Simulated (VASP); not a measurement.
# K2WO4 (C2/m) in VASP: a series of runs

K2WO4 is run at these levels: PBEsol; tasks: single point.

Program: VASP 6.6.1. These are calculated values, not measurements. Logs are shortened: lines on timing, memory, paths and dates and some standing lists are left out, and cuts for length are marked.

**1. The cell of the first run**

The structure is monoclinic, space group C2/m (No. 12). Conventional cell: a = 12.331 Å, b = 6.103 Å, c = 7.521 Å, α = 90.00°, β = 115.98°, γ = 90.00°. Within 3.5 Å of K (site symmetry m) lie 8 O at 2.65 to 3.23 Å and 1 W at 3.50 Å. Within 3.5 Å of K (site symmetry m) lie 8 O at 2.67 to 3.22 Å and 1 K at 3.42 Å. W (site symmetry m) has 4 O at 1.78 to 1.79 Å within 2.4 Å. O (site symmetry m) has 1 W at 1.79 Å within 2.4 Å. Within 2.4 Å of O (site symmetry m) lie 1 W at 1.79 Å. Within 2.4 Å of O (site symmetry 1) lie 1 W at 1.78 Å.

**2. Single point, PBEsol**

Contents of INCAR:

```
ALGO     = Normal         # electronic algorithm
EDIFF    = 1E-6           # SCF threshold, eV
ENCUT    = 520            # plane-wave cutoff, eV
GGA      = PS             # functional
ISIF     = 2              # what is computed and relaxed
ISMEAR   = 0              # smearing method
LASPH    = T              # aspherical terms in the spheres
LCHARG   = F              # write CHGCAR
LREAL    = F              # projectors in reciprocal space
LWAVE    = F              # write WAVECAR
NBANDS   = 69             # bands
NELM     = 100            # most SCF steps
PREC     = Accurate       # precision mode
SIGMA    = 0.1            # smearing width, eV
```

Contents of KPOINTS:

```
k-points
0
Gamma
  4 4 4
```

Contents of POSCAR:

```
K2WO4
1.0
    6.1653309667     -3.0516671569     -0.0006598096
    6.1653309667      3.0516671569     -0.0006598096
   -3.2942162216      0.0000000000      6.7615538752
K W O
4 2 8
Direct
    0.8439387937      0.8439387937      0.2516709794
    0.1560612063      0.1560612063      0.7483290206
    0.5086693215      0.5086693215      0.2335175939
    0.4913306785      0.4913306785      0.7664824061
    0.1756553075      0.1756553075      0.2265087513
    0.8243446925      0.8243446925      0.7734912487
    0.3338905619      0.3338905619      0.3853926845
    0.6661094381      0.6661094381      0.6146073155
    0.0876299920      0.0876299920      0.3622256357
    0.9123700080      0.9123700080      0.6377743643
    0.9034829384      0.3807586347      0.0747182165
    0.6192413653      0.0965170616      0.9252817835
    0.0965170616      0.6192413653      0.9252817835
    0.3807586347      0.9034829384      0.0747182165
```

Potentials or basis: VASP PAW PBE potentials, release 64 (K_sv, W_sv, O).

Run with:

```
cat potpaw_PBE.64/K_sv/POTCAR potpaw_PBE.64/W_sv/POTCAR potpaw_PBE.64/O/POTCAR > POTCAR
mpirun -np 1 vasp_std > vasp.out
```

OUTCAR:

```text
EDIFF = 1E-6
   ENCUT = 520
   GGA = PS
   ISIF = 2
   ISMEAR = 0
   LASPH = T
   LREAL = F
   NELM = 100
   PREC = Accurate

 ion  position               nearest neighbor table
   1  0.844  0.844  0.252-  10 2.65   9 2.74  11 2.76  14 2.76   6 3.50   5 3.65   5 3.65   3 3.70
                             3 3.70
   2  0.156  0.156  0.748-   9 2.65  10 2.74  12 2.76  13 2.76   5 3.50   6 3.65   6 3.65   4 3.70
                             4 3.70
   3  0.509  0.509  0.234-   8 2.67  12 2.76  13 2.76   7 2.85   4 3.42   1 3.70   1 3.70
   4  0.491  0.491  0.766-   7 2.67  11 2.76  14 2.76   8 2.85   3 3.42   2 3.70   2 3.70
   5  0.176  0.176  0.227-  11 1.78  14 1.78   9 1.79   7 1.79   2 3.50   1 3.65   1 3.65
   6  0.824  0.824  0.773-  12 1.78  13 1.78  10 1.79   8 1.79   1 3.50   2 3.65   2 3.65
   7  0.334  0.334  0.385-   5 1.79   4 2.67   3 2.85
   8  0.666  0.666  0.615-   6 1.79   3 2.67   4 2.85
   9  0.088  0.088  0.362-   5 1.79   2 2.65   1 2.74
  10  0.912  0.912  0.638-   6 1.79   1 2.65   2 2.74
  11  0.903  0.381  0.075-   5 1.78   4 2.76   1 2.76
  12  0.619  0.097  0.925-   6 1.78   3 2.76   2 2.76
  13  0.097  0.619  0.925-   6 1.78   3 2.76   2 2.76
  14  0.381  0.903  0.075-   5 1.78   4 2.76   1 2.76

  LATTYP: Found a base centered monoclinic cell.
 ALAT       =    12.3306620040
 B/A-ratio  =     0.4949721525
 C/A-ratio  =     0.6099700412
 COS(beta)  =    -0.4380791545

  Lattice vectors:

 A1 = (   6.1653309667,  -3.0516671569,  -0.0006598096)
 A2 = (   6.1653309667,   3.0516671569,  -0.0006598096)
 A3 = (  -3.2942162216,   0.0000000000,   6.7615538752)

Analysis of symmetry for initial positions (statically):
=====================================================================
 Subroutine PRICEL returns:
 Original cell was already a primitive cell.

 Routine SETGRP: Setting up the symmetry group for a
 base centered monoclinic supercell.

 Subroutine GETGRP returns: Found  4 space group operations
 (whereof  4 operations were pure point group operations)
 out of a pool of  4 trial point group operations.

The static configuration has the point symmetry C_2h.

Analysis of symmetry for dynamics (positions and initial velocities):
=====================================================================
 Subroutine PRICEL returns:
 Original cell was already a primitive cell.

 Routine SETGRP: Setting up the symmetry group for a
 base centered monoclinic supercell.

 Subroutine GETGRP returns: Found  4 space group operations
 (whereof  4 operations were pure point group operations)
 out of a pool of  4 trial point group operations.

The dynamic configuration has the point symmetry C_2h.

 Subroutine INISYM returns: Found  4 space group operations
 (whereof  4 operations are pure point group operations),
 and found     1 'primitive' translations

----------------------------------------------------------------------------------------

                                     Primitive cell

  volume of cell :     254.4178

  direct lattice vectors                    reciprocal lattice vectors
     6.165330967 -3.051667157 -0.000659810     0.081102876 -0.163844867  0.039513167
     6.165330967  3.051667157 -0.000659810     0.081102876  0.163844867  0.039513167
    -3.294216222  0.000000000  6.761553875     0.000015828  0.000000000  0.147902710

  length of vectors
     6.879242604  6.879242604  7.521334411     0.187040390  0.187040390  0.147902711

  position of ions in fractional coordinates (direct lattice)
     0.843938794  0.843938794  0.251670979
     0.156061206  0.156061206  0.748329021
     0.508669322  0.508669322  0.233517594
     0.491330678  0.491330678  0.766482406
     0.175655308  0.175655308  0.226508751
     0.824344692  0.824344692  0.773491249
     0.333890562  0.333890562  0.385392684
     0.666109438  0.666109438  0.614607316
     0.087629992  0.087629992  0.362225636
     0.912370008  0.912370008  0.637774364
     0.903482938  0.380758635  0.074718217
     0.619241365  0.096517062  0.925281783
     0.096517062  0.619241365  0.925281783
     0.380758635  0.903482938  0.074718217

  ion indices of the primitive-cell ions
   primitive index   ion index
                 1           1
                 2           2
                 3           3
                 4           4
                 5           5
                 6           6
                 7           7
                 8           8
                 9           9
                10          10
                11          11
                12          12
                13          13
                14          14

----------------------------------------------------------------------------------------

 KPOINTS: k-points

Automatic generation of k-mesh.
 Grid dimensions read from file:
 generate k-points for:    4    4    4

 Generating k-lattice:

  Cartesian coordinates                     Fractional coordinates (reciprocal lattice)
     0.020275719 -0.040961217  0.009878292     0.250000000 -0.000000000 -0.000000000
     0.020275719  0.040961217  0.009878292    -0.000000000  0.250000000 -0.000000000
     0.000003957  0.000000000  0.036975678     0.000000000  0.000000000  0.250000000

  Length of vectors
     0.046760097  0.046760097  0.036975678

  Shift w.r.t. Gamma in fractional coordinates (k-lattice)
     0.000000000  0.000000000  0.000000000

 Subroutine IBZKPT returns following result:
 ===========================================

 Found     24 irreducible k-points:

 Following reciprocal coordinates:
            Coordinates               Weight
  0.000000  0.000000  0.000000      1.000000
  0.250000 -0.000000  0.000000      4.000000
  0.500000 -0.000000  0.000000      2.000000
  0.250000  0.250000  0.000000      2.000000
  0.500000  0.250000  0.000000      4.000000
 -0.250000  0.250000  0.000000      2.000000
[... 16 lines left out ...]
 -0.250000  0.250000  0.500000      2.000000
  0.500000  0.500000  0.500000      1.000000
   k-points           NKPTS =     24   k-points in BZ     NKDIM =     24   number of bands    NBANDS=     69
   number of dos      NEDOS =    301   number of ions     NIONS =     14
   total plane-waves  NPLWV = 163296
   dimension x,y,z NGX =    54 NGY =   54 NGZ =   56
   dimension x,y,z NGXF=   108 NGYF=  108 NGZF=  112
   ions per type =               4   2   8
   NGX,Y,Z   is equivalent  to a cutoff of  13.05, 13.05, 12.38 a.u.
   NGXF,Y,Z  is equivalent  to a cutoff of  26.10, 26.10, 24.76 a.u.
 SYSTEM =  unknown system
   PREC   = accura    normal or accurate (medium, high low for compatibility)
   ISTART =      0    job   : 0-new  1-cont  2-samecut
   ICHARG =      2    charge: 1-file 2-atom 10-const
   ISPIN  =      1    spin polarized calculation?
   LNONCOLLINEAR =      F non collinear calculations
   LSORBIT =      F    spin-orbit coupling
   LASPH  =      T    aspherical Exc in radial PAW
   ENCUT  =  520.0 eV  38.22 Ry    6.18 a.u.  12.79 12.79 13.98*2*pi/ulx,y,z
   NELM   =    100;   NELMIN=  2; NELMDL= -5     # of ELM steps
   EDIFF  = 0.1E-05   stopping-criterion for ELM
   LREAL  =      F    real-space projection
   EDIFFG = 0.1E-04   stopping-criterion for IOM
   NSW    =      0    number of steps for IOM
   IBRION =     -1    ionic relax: 0-MD 1-quasi-New 2-CG
   NFREE  =      0    steps in history (QN), initial steepest desc. (CG)
   ISIF   =      2    stress and relaxation
   ISYM   =      2    0-nonsym 1-usesym 2-fastsym
   POTIM  = 0.5000    time-step for ionic-motion
   TEBEG  =    0.0;   TEEND  =   0.0 temperature during run
   PSTRESS=    0.0 pullay stress
   NELECT =     112.0000    total number of electrons
   NUPDOWN=      -1.0000    fix difference up-down
   EMIN   =  10.00;   EMAX   =-10.00  energy-range for DOS
   EFERMI =   0.00;   METHOD = LEGACY
   ISMEAR =     0;   SIGMA  =   0.10  broadening in eV -4-tet -1-fermi 0-gaus
   EFERMI_NEDOS =   21; number of points for ismear=-14 and -15
   IALGO  =     38    algorithm
   IMIX   =      4    mixing-type and parameters
     AMIX     =   0.40;   BMIX     =  1.00
     AMIX_MAG =   1.60;   BMIX_MAG =  1.00
  volume/ion in A,a.u.               =      18.17       122.64
  Fermi-wavevector in a.u.,A,eV,Ry     =   1.245370  2.353408 21.101904  1.550946
  Thomas-Fermi vector in A             =   2.379595
   LORBIT       =      0    0 simple, 1 ext, 2 COOP (PROOUT), +10 PAW based schemes
   GGA     = PS    functional components
   LHFCALC =     F    Hartree Fock is set to
   AEXX    =    0.0000 exact exchange contribution
   IVDW    =     0    specifies the selected vdW correction
   LEPSILON=     F    determine dielectric tensor
   LRPA    =     F    only Hartree local field effects (RPA)
 non-spin polarized calculation
 Gauss-broadening in eV      SIGMA  =   0.10
  energy-cutoff  :      520.00
  volume of cell :      254.42
 maximum number of plane-waves:      6876
 NGX is ok and might be reduce to    54
   NGX = 25   NGY = 25   NGZ = 27

 number of electron     112.0000005 magnetization

 Free energy of the ion-electron system (eV)
  ---------------------------------------------------
  ext. energy  EPLUGINS =         0.00000000
  ---------------------------------------------------
  free energy    TOTEN  =      -104.28449850 eV

  energy without entropy =     -104.28449850  energy(sigma->0) =     -104.28449850

 E-fermi :  -0.0871     XC(G=0):  -9.0223

 val. band max:       -0.6354245720   @ k =   0.5000   0.5000   0.5000
 cond. band min:       3.9272053018   @ k =   0.0000   0.0000   0.0000
 fundamental gap:      4.5626298738
 Fermi energy:        -0.0871238409

 k-point     1 :       0.0000    0.0000    0.0000
  band No.  band energies     occupation
      1     -73.5320      2.00000
      2     -73.5319      2.00000
      3     -38.0381      2.00000
      4     -38.0379      2.00000
      5     -38.0236      2.00000
      6     -38.0227      2.00000
[... 1693 lines left out ...]
     67       6.4582      0.00000
     68       6.7229      0.00000
 [bands above 68 left out]

------------------------ aborting loop because EDIFF is reached ----------------------------------------

  FORCE on cell =-STRESS in cart. coord.  units (eV):
  Direction    XX          YY          ZZ          XY          YZ          ZX
  --------------------------------------------------------------------------------------
  -------------------------------------------------------------------------------------
  Total        2.0117662      1.9810612      1.9624667      0.0000000      0.0000000     -0.0298794
  in kB       12.6689511     12.4755885     12.3584913      0.0000000      0.0000000     -0.1881633
  external PRESSURE =      12.5010103 kB  Pullay stress =       0.0000000 kB

 VOLUME and BASIS-vectors are now :
 -----------------------------------------------------------------------------
  energy-cutoff  :      520.00
  volume of cell :      254.42
      direct lattice vectors                 reciprocal lattice vectors
     6.165330967 -3.051667157 -0.000659810     0.081102876 -0.163844867  0.039513167
     6.165330967  3.051667157 -0.000659810     0.081102876  0.163844867  0.039513167
    -3.294216222  0.000000000  6.761553875     0.000015828  0.000000000  0.147902710

 POSITION                                       TOTAL-FORCE (eV/Angst)
 -----------------------------------------------------------------------------------
      9.57727      0.00000      1.70057         0.004266      0.000000      0.000834
     -0.54082      0.00000      5.05966        -0.004266      0.000000     -0.000834
      5.50297      0.00000      1.57827        -0.004435      0.000000      0.001822
      3.53347      0.00000      5.18196         0.004435      0.000000     -0.001822
      1.41978      0.00000      1.53132        -0.011840      0.000000      0.027808
      7.61667      0.00000      5.22891         0.011840      0.000000     -0.027808
      2.84752      0.00000      2.60541         0.331220      0.000000      0.249920
      6.18892      0.00000      4.15482        -0.331220      0.000000     -0.249920
     -0.11271      0.00000      2.44909        -0.359540      0.000000      0.211438
      9.14916      0.00000      4.31114         0.359540      0.000000     -0.211438
      7.67164     -1.59518      0.50436         0.019379      0.346248     -0.250809
      1.36481     -1.59518      6.25587        -0.019379      0.346248      0.250809
      1.36481      1.59518      6.25587        -0.019379     -0.346248      0.250809
      7.67164      1.59518      0.50436         0.019379     -0.346248     -0.250809
 -----------------------------------------------------------------------------------
    total drift:                               -0.000000     -0.000000      0.000000

  FREE ENERGIE OF THE ION-ELECTRON SYSTEM (eV)
  ---------------------------------------------------
  free  energy   TOTEN  =      -104.2844985012 eV

  energy  without entropy=     -104.2844985012  energy(sigma->0) =     -104.28449850
```

Run time: 14 min. Hardware: 1 thread of Intel Xeon Platinum 8375C at 2.90GHz (Ice Lake), shared host; peak memory 0.6 GiB.

Results:

```
Free energy            : -104.2845 eV
Pressure               : 1.3 GPa
Largest force          : 0.428 eV/Å
Band gap on the k mesh : 4.56 eV (least direct gap 4.76 eV)
```

Forces in eV/Å, atoms in the order of the input:
```
K    0.004  0.000  0.001
K   -0.004  0.000 -0.001
K   -0.004  0.000  0.002
K    0.004  0.000 -0.002
W   -0.012  0.000  0.028
W    0.012  0.000 -0.028
O    0.331  0.000  0.250
O   -0.331  0.000 -0.250
O   -0.360  0.000  0.211
O    0.360  0.000 -0.211
O    0.019  0.346 -0.251
O   -0.019  0.346  0.251
O   -0.019 -0.346  0.251
O    0.019 -0.346 -0.251
```

Levels at points of the mesh, in eV from the valence-band top:
| k point | band 54 | band 55 | band 56 | band 57 | band 58 | band 59 |
| --- | --- | --- | --- | --- | --- | --- |
| (0.00, 0.00, 0.00) | -0.30 | -0.27 | -0.20 | 4.56 | 5.05 | 5.18 |
| (0.50, 0.00, 0.00) | -0.44 | -0.26 | -0.17 | 5.21 | 5.32 | 5.37 |
| (0.50, 0.50, 0.00) | -0.33 | -0.23 | -0.18 | 5.27 | 5.28 | 5.45 |
| (0.00, 0.00, 0.50) | -0.31 | -0.26 | -0.17 | 4.91 | 5.15 | 5.25 |
| (0.50, 0.00, 0.50) | -0.40 | -0.32 | -0.20 | 5.27 | 5.36 | 5.37 |
| (0.50, 0.50, 0.50) | -0.32 | -0.31 | 0.00 | 5.27 | 5.29 | 5.38 |

Caveat: the PAW data sets were made with another functional, which shifts forces and pressure a little; spin-orbit coupling is left out, which moves the levels of the heavy elements.

[end of part 1 of 2]
